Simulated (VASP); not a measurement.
# SrCuSi (P-6m2) in VASP: a series of runs

SrCuSi is run at these levels: PBEsol+D3(BJ); tasks: single point.

Everything below comes from runs of VASP 6.6.1. Logs are shortened: lines on timing, memory, paths and dates and some standing lists are left out, and cuts for length are marked.

## 1. The cell of the first run

It takes space group P-6m2 (No. 187, hexagonal). The conventional cell has a = 4.090 Å, b = 4.090 Å, c = 4.668 Å, α = 90.00°, β = 90.00°, γ = 120.00°. Sr (site symmetry -6m2) has 6 Cu at 3.32 Å and 6 Si at 3.32 Å and 6 Sr at 4.09 Å within 4.4 Å. Si (site symmetry -6m2) has 3 Cu at 2.36 Å within 3.1 Å. Cu (site symmetry -6m2) has 3 Si at 2.36 Å within 3.1 Å.

## 2. Single point, PBEsol+D3(BJ)

File INCAR:

```
SYSTEM = SrCuSi
  ALGO = Normal
  EDIFF = 1E-6
  ENCUT = 600
  GGA = PS
  GGA_COMPAT = .FALSE.
  ISIF = 2
  ISMEAR = -1
  IVDW = 12
  LASPH = .TRUE.
  LCHARG = .TRUE.
  LELF = .TRUE.
  LREAL = .FALSE.
  LVHAR = .TRUE.
  LWAVE = .FALSE.
  NBANDS = 20
  NELM = 120
  PREC = Accurate
  SIGMA = 0.1
```

File KPOINTS:

```
k-points
0
G
  2 2 2
  0 0 0
```

File POSCAR:

```
SrCuSi
1.0
    4.0896135700      0.0000000000      0.0000000000
   -2.0448067900      3.5417092400      0.0000000000
    0.0000000000      0.0000000000      4.6678624300
Sr Si Cu
1 1 1
Direct
    0.0000000000      0.0000000000      0.0000000000
    0.6666666667      0.3333333333      0.5000000000
    0.3333333333      0.6666666667      0.5000000000
```

Potentials or basis: VASP PAW PBE potentials, release 64 (Sr_sv, Si, Cu).

The run is started by

```sh
> cat potpaw_PBE.64/Sr_sv/POTCAR potpaw_PBE.64/Si/POTCAR potpaw_PBE.64/Cu/POTCAR > POTCAR
> mpirun -np 1 vasp_std > vasp.out
```

OUTCAR:

```text
SYSTEM = SrCuSi
   EDIFF = 1E-6
   ENCUT = 600
   GGA = PS
   ISIF = 2
   ISMEAR = -1
   IVDW = 12
   LASPH = .TRUE.
   LREAL = .FALSE.
   NELM = 120
   PREC = Accurate
 IVDW          = 12

 ion  position               nearest neighbor table
   1  0.000  0.000  0.000-   3 3.32   3 3.32   2 3.32   2 3.32   2 3.32   2 3.32   3 3.32   3 3.32
                             2 3.32   3 3.32   2 3.32   3 3.32
   2  0.667  0.333  0.500-   3 2.36   3 2.36   3 2.36   1 3.32   1 3.32   1 3.32   1 3.32   1 3.32
                             1 3.32
   3  0.333  0.667  0.500-   2 2.36   2 2.36   2 2.36   1 3.32   1 3.32   1 3.32   1 3.32   1 3.32
                             1 3.32

  LATTYP: Found a hexagonal cell.
 ALAT       =     4.0896135700
 C/A-ratio  =     1.1413944986

  Lattice vectors:

 A1 = (   4.0896135700,   0.0000000000,   0.0000000000)
 A2 = (  -2.0448067900,   3.5417092400,   0.0000000000)
 A3 = (   0.0000000000,   0.0000000000,   4.6678624300)

Analysis of symmetry for initial positions (statically):
=====================================================================
 Subroutine PRICEL returns:
 Original cell was already a primitive cell.

 Routine SETGRP: Setting up the symmetry group for a
 hexagonal supercell.

 Subroutine GETGRP returns: Found 12 space group operations
 (whereof 12 operations were pure point group operations)
 out of a pool of 24 trial point group operations.

The static configuration has the point symmetry D_3h.

Analysis of symmetry for dynamics (positions and initial velocities):
=====================================================================
 Subroutine PRICEL returns:
 Original cell was already a primitive cell.

 Routine SETGRP: Setting up the symmetry group for a
 hexagonal supercell.

 Subroutine GETGRP returns: Found 12 space group operations
 (whereof 12 operations were pure point group operations)
 out of a pool of 24 trial point group operations.

The dynamic configuration has the point symmetry D_3h.

 Subroutine INISYM returns: Found 12 space group operations
 (whereof 12 operations are pure point group operations),
 and found     1 'primitive' translations

----------------------------------------------------------------------------------------

                                     Primitive cell

  volume of cell :      67.6104

  direct lattice vectors                    reciprocal lattice vectors
[... 66 lines left out ...]
   ENCUT  =  600.0 eV  44.10 Ry    6.64 a.u.   8.17  8.17  9.32*2*pi/ulx,y,z
   NELM   =    120;   NELMIN=  2; NELMDL= -5     # of ELM steps
   EDIFF  = 0.1E-05   stopping-criterion for ELM
   LREAL  =      F    real-space projection
   EDIFFG = 0.1E-04   stopping-criterion for IOM
   NSW    =      0    number of steps for IOM
   IBRION =     -1    ionic relax: 0-MD 1-quasi-New 2-CG
   NFREE  =      0    steps in history (QN), initial steepest desc. (CG)
   ISIF   =      2    stress and relaxation
   ISYM   =      2    0-nonsym 1-usesym 2-fastsym
   POTIM  = 0.5000    time-step for ionic-motion
   TEBEG  =    0.0;   TEEND  =   0.0 temperature during run
   PSTRESS=    0.0 pullay stress
   NELECT =      25.0000    total number of electrons
   NUPDOWN=      -1.0000    fix difference up-down
   EMIN   =  10.00;   EMAX   =-10.00  energy-range for DOS
   EFERMI =   0.00;   METHOD = LEGACY
   ISMEAR =    -1;   SIGMA  =   0.10  broadening in eV -4-tet -1-fermi 0-gaus
   EFERMI_NEDOS =   21; number of points for ismear=-14 and -15
   IALGO  =     38    algorithm
   IMIX   =      4    mixing-type and parameters
     AMIX     =   0.40;   BMIX     =  1.00
     AMIX_MAG =   1.60;   BMIX_MAG =  1.00
  volume/ion in A,a.u.               =      22.54       152.09
  Fermi-wavevector in a.u.,A,eV,Ry     =   1.175034  2.220492 18.785630  1.380705
  Thomas-Fermi vector in A             =   2.311421
   LORBIT       =      0    0 simple, 1 ext, 2 COOP (PROOUT), +10 PAW based schemes
   GGA     = PS    functional components
   LHFCALC =     F    Hartree Fock is set to
   AEXX    =    0.0000 exact exchange contribution
   IVDW    =    12    specifies the selected vdW correction
   LEPSILON=     F    determine dielectric tensor
   LRPA    =     F    only Hartree local field effects (RPA)
 non-spin polarized calculation
  energy-cutoff  :      600.00
  volume of cell :       67.61
 maximum number of plane-waves:      2281
 NGX is ok and might be reduce to    36
   NGX = 17   NGY = 17   NGZ = 19

 number of electron      25.0000012 magnetization

 Free energy of the ion-electron system (eV)
  ---------------------------------------------------
  ext. energy  EPLUGINS =         0.00000000
  ---------------------------------------------------
  free energy    TOTEN  =       -12.50663457 eV

  energy without entropy =      -12.41785106  energy(sigma->0) =      -12.46224282

 E-fermi :   4.1955     XC(G=0):  -9.8225

 val. band max:        4.0229652195   @ k =   0.5000   0.0000   0.0000
 cond. band min:       4.3268809312   @ k =   0.5000   0.0000   0.5000
 fundamental gap:      0.3039157117
 Fermi energy:         4.1955185583

 k-point     1 :       0.0000    0.0000    0.0000
  band No.  band energies     occupation
      1     -30.6623      2.00000
      2     -12.7118      2.00000
      3     -12.6449      2.00000
      4     -12.6449      2.00000
      5      -4.6221      2.00000
      6       0.2305      2.00000
[... 81 lines left out ...]
     19      11.2908      0.00000
     20      11.3553      0.00000

------------------------ aborting loop because EDIFF is reached ----------------------------------------

 Edisp (eV)   -1.03876

 E8    (eV) :    -0.7249

  FORCE on cell =-STRESS in cart. coord.  units (eV):
  Direction    XX          YY          ZZ          XY          YZ          ZX
  --------------------------------------------------------------------------------------
  -------------------------------------------------------------------------------------
  Total      -2.93842    -2.93842    -0.94343     0.00000     0.00000     0.00000
  in kB     -69.63232   -69.63232   -22.35657     0.00000     0.00000     0.00000
  external pressure =      -53.87 kB  Pullay stress =        0.00 kB

 VOLUME and BASIS-vectors are now :
 -----------------------------------------------------------------------------
  energy-cutoff  :      600.00
  volume of cell :       67.61
      direct lattice vectors                 reciprocal lattice vectors
     4.089613570  0.000000000  0.000000000     0.244521880  0.141174774  0.000000000
    -2.044806790  3.541709240  0.000000000     0.000000000  0.282349547  0.000000000
     0.000000000  0.000000000  4.667862430     0.000000000  0.000000000  0.214230821

 POSITION                                       TOTAL-FORCE (eV/Angst)
 -----------------------------------------------------------------------------------
      0.00000      0.00000      0.00000        -0.000000      0.000000      0.000000
      2.04481      1.18057      2.33393        -0.000000     -0.000000      0.000000
     -0.00000      2.36114      2.33393         0.000000      0.000000      0.000000
 -----------------------------------------------------------------------------------
    total drift:                                0.000001     -0.000001     -0.000000

  FREE ENERGIE OF THE ION-ELECTRON SYSTEM (eV)
  ---------------------------------------------------
  free  energy   TOTEN  =       -13.5453919030 eV

  energy  without entropy=      -13.4566083950  energy(sigma->0) =      -13.50100015
```

OSZICAR:

```text
N       E                     dE             d eps       ncg     rms          rms(c)
DAV:   1     0.174148800502E+03    0.17415E+03   -0.12121E+04   160   0.149E+03
DAV:   2    -0.244701605915E+01   -0.17660E+03   -0.16790E+03   164   0.318E+02
DAV:   3    -0.148318883896E+02   -0.12385E+02   -0.12033E+02   212   0.878E+01
DAV:   4    -0.154280994939E+02   -0.59621E+00   -0.59351E+00   280   0.144E+01
DAV:   5    -0.154325648051E+02   -0.44653E-02   -0.44626E-02   192   0.131E+00    0.317E+01
DAV:   6    -0.210944876588E+02   -0.56619E+01   -0.14883E+02   184   0.225E+02    0.178E+01
DAV:   7    -0.129882385423E+02    0.81062E+01   -0.24699E+01   180   0.731E+01    0.602E+00
DAV:   8    -0.126074428440E+02    0.38080E+00   -0.48677E+00   208   0.422E+01    0.551E+00
DAV:   9    -0.125066752869E+02    0.10077E+00   -0.91793E-01   228   0.140E+01    0.150E+00
DAV:  10    -0.125137579036E+02   -0.70826E-02   -0.26559E-02   260   0.196E+00    0.137E+00
DAV:  11    -0.125067095893E+02    0.70483E-02   -0.39123E-02   184   0.360E+00    0.359E-01
DAV:  12    -0.125069293996E+02   -0.21981E-03   -0.27092E-03   248   0.472E-01    0.247E-01
DAV:  13    -0.125066825842E+02    0.24682E-03   -0.49204E-04   244   0.381E-01    0.758E-02
DAV:  14    -0.125066412993E+02    0.41285E-04   -0.50535E-04   240   0.382E-01    0.361E-02
DAV:  15    -0.125066346946E+02    0.66047E-05   -0.50858E-05   260   0.105E-01    0.147E-02
DAV:  16    -0.125066345711E+02    0.12346E-06   -0.22215E-06   152   0.229E-02
   1 F= -.13545392E+02 E0= -.13501000E+02  d E =-.887835E-01
```

stdout:

```text
POSCAR found type information on POSCAR SrSiCu
 POSCAR found :  3 types and       3 ions
 scaLAPACK will be used
 -----------------------------------------------------------------------------
|                                                                             |
|                                                                             |
|     You enforced a specific xc type in the INCAR file but a different       |
|     I HOPE YOU KNOW WHAT YOU ARE DOING!                                     |
|                                                                             |
 -----------------------------------------------------------------------------

 LDA part: xc-table for (Slater+PW92), standard interpolation
 POSCAR, INCAR and KPOINTS ok, starting setup
 FFT: planning ... GRIDC
 FFT: planning ... GRID_SOFT
 FFT: planning ... GRID
 WAVECAR not read
 entering main loop
```

It took 24 s on 1 thread of Intel Xeon 8259CL, shared host; peak memory 0.22 GiB.

Results:

```yaml
Free_energy: -13.5454 eV
Pressure: -5.4 GPa
Dispersion_energy_per_atom: -0.346 eV
```

Stress tensor (GPa, compression positive):
```
-6.96  0.00  0.00
 0.00 -6.96  0.00
 0.00  0.00 -2.24
```

Levels at points of the mesh, in eV from the Fermi level:
| k point | band 8 | band 9 | band 10 | band 11 | band 12 | band 13 | band 14 | band 15 | band 16 | band 17 |
| --- | --- | --- | --- | --- | --- | --- | --- | --- | --- | --- |
| (0.00, 0.00, 0.00) | -3.41 | -3.18 | -3.18 | -0.61 | 0.81 | 1.08 | 1.08 | 3.21 | 4.99 | 4.99 |
| (0.50, 0.00, 0.00) | -3.45 | -3.32 | -3.25 | -3.17 | -0.28 | -0.17 | 1.09 | 3.40 | 4.17 | 4.39 |
| (0.00, 0.00, 0.50) | -3.51 | -3.21 | -3.21 | -3.03 | 1.92 | 1.92 | 3.23 | 3.23 | 3.45 | 3.45 |
| (0.50, 0.00, 0.50) | -3.56 | -3.27 | -3.20 | -2.97 | -0.77 | -0.67 | 0.13 | 3.61 | 4.78 | 6.26 |

Caveat: the k points lie up to 0.89 Å⁻¹ apart; three body term missing; the PAW data sets were made with another functional, which shifts forces and pressure a little; pairwise dispersion overbinds metals, which lowers pressure and volume.

## 3. Single point, PBEsol+D3(BJ)

File INCAR:

```
PREC = Accurate ; ENCUT = 600
EDIFF = 1E-6 ; ISMEAR = -1
SIGMA = 0.1 ; LREAL = False
LASPH = True ; NELM = 120
ALGO = Normal ; ISIF = 2
LWAVE = False ; LCHARG = False
GGA = PS ; IVDW = 12
NBANDS = 20 ; GGA_COMPAT = False
```

File KPOINTS:

```
regular mesh
0
Gamma
  3 3 2
```

POSCAR is that of step 2.

Potentials or basis: VASP PAW PBE potentials, release 64 (Sr_sv, Si, Cu).

The run is started by

```sh
> cat potpaw_PBE.64/Sr_sv/POTCAR potpaw_PBE.64/Si/POTCAR potpaw_PBE.64/Cu/POTCAR > POTCAR
> mpirun -np 1 vasp_std > vasp.out
```

It took 33 s on 1 thread of Intel Xeon 8259CL, shared host; peak memory 0.23 GiB.

The run converged. Its results:

```yaml
Free_energy: -13.8974 eV
Pressure: -4.4 GPa
Dispersion_energy_per_atom: -0.346 eV
```

Stress tensor (GPa, compression positive):
```
-4.60  0.00  0.00
 0.00 -4.60  0.00
 0.00  0.00 -4.05
```

Levels at points of the mesh, in eV from the Fermi level:
```csv
k point,band 9,band 10,band 11,band 12,band 13,band 14,band 15,band 16
"(0.00, 0.00, 0.00)",-3.22,-3.22,-0.86,0.54,0.91,0.91,3.01,4.81
"(0.00, 0.00, 0.50)",-3.25,-3.25,-3.10,1.82,1.82,3.06,3.06,3.13
```

Caveat: the k points lie up to 0.67 Å⁻¹ apart; three body term missing; the PAW data sets were made with another functional, which shifts forces and pressure a little; pairwise dispersion overbinds metals, which lowers pressure and volume.

## 4. Single point, PBEsol+D3(BJ)

File INCAR:

```
SYSTEM = SrCuSi
ALGO = Normal
EDIFF = 1E-6
ENCUT = 600
GGA = PS
GGA_COMPAT = .False.
ISIF = 2
ISMEAR = -1
IVDW = 12
LASPH = .True.
LCHARG = .False.
LREAL = .False.
LWAVE = .False.
NBANDS = 20
NELM = 120
PREC = Accurate
SIGMA = 0.1
```

File KPOINTS:

```
k-points
0
Gamma
  4 4 3
  0 0 0
```

POSCAR is that of step 3.

The run is started by

```sh
> cat potpaw_PBE.64/Sr_sv/POTCAR potpaw_PBE.64/Si/POTCAR potpaw_PBE.64/Cu/POTCAR > POTCAR
> mpirun -np 1 vasp_std > vasp.out
```

Wall time 46 s (1 thread of Intel Xeon 8259CL, shared host); peak memory 0.23 GiB.

It converged, with:

```yaml
Free_energy: -14.0252 eV
Pressure: -3.9 GPa
Dispersion_energy_per_atom: -0.346 eV
```

Stress tensor (GPa, compression positive):
```
-4.59  0.00  0.00
 0.00 -4.59  0.00
 0.00  0.00 -2.52
```

Levels at points of the mesh, in eV from the Fermi level:
```
           k point  band 9  band 10  band 11  band 12  band 13  band 14  band 15  band 16
(0.00, 0.00, 0.00)   -3.10    -3.10    -0.71     0.71     1.03     1.03     3.13     4.93
(0.50, 0.00, 0.00)   -3.21    -3.17    -3.11    -0.36    -0.22     1.01     3.33     4.07
```

Caveat: the k points lie up to 0.45 Å⁻¹ apart; three body term missing; the PAW data sets were made with another functional, which shifts forces and pressure a little; pairwise dispersion overbinds metals, which lowers pressure and volume.

## 5. The runs side by side

```csv
k mesh,gap on the mesh (eV),pressure (GPa)
2 × 2 × 2,none,-5.4
3 × 3 × 2,none,-4.4
4 × 4 × 3,none,-3.9
```

Alike in all rows: task single point; level PBEsol+D3(BJ); potentials or basis VASP PAW PBE potentials, release 64 (Sr_sv, Si, Cu); no spin polarisation; cell as given; cutoff (eV) 600; smearing fermi-dirac 0.1 eV.

Caveats: all runs use coarse meshes; three body term missing; the PAW data sets were made with another functional, which shifts forces and pressure a little; pairwise dispersion overbinds metals, which lowers pressure and volume.

Absolute energies hang on the potentials; compare differences alone.
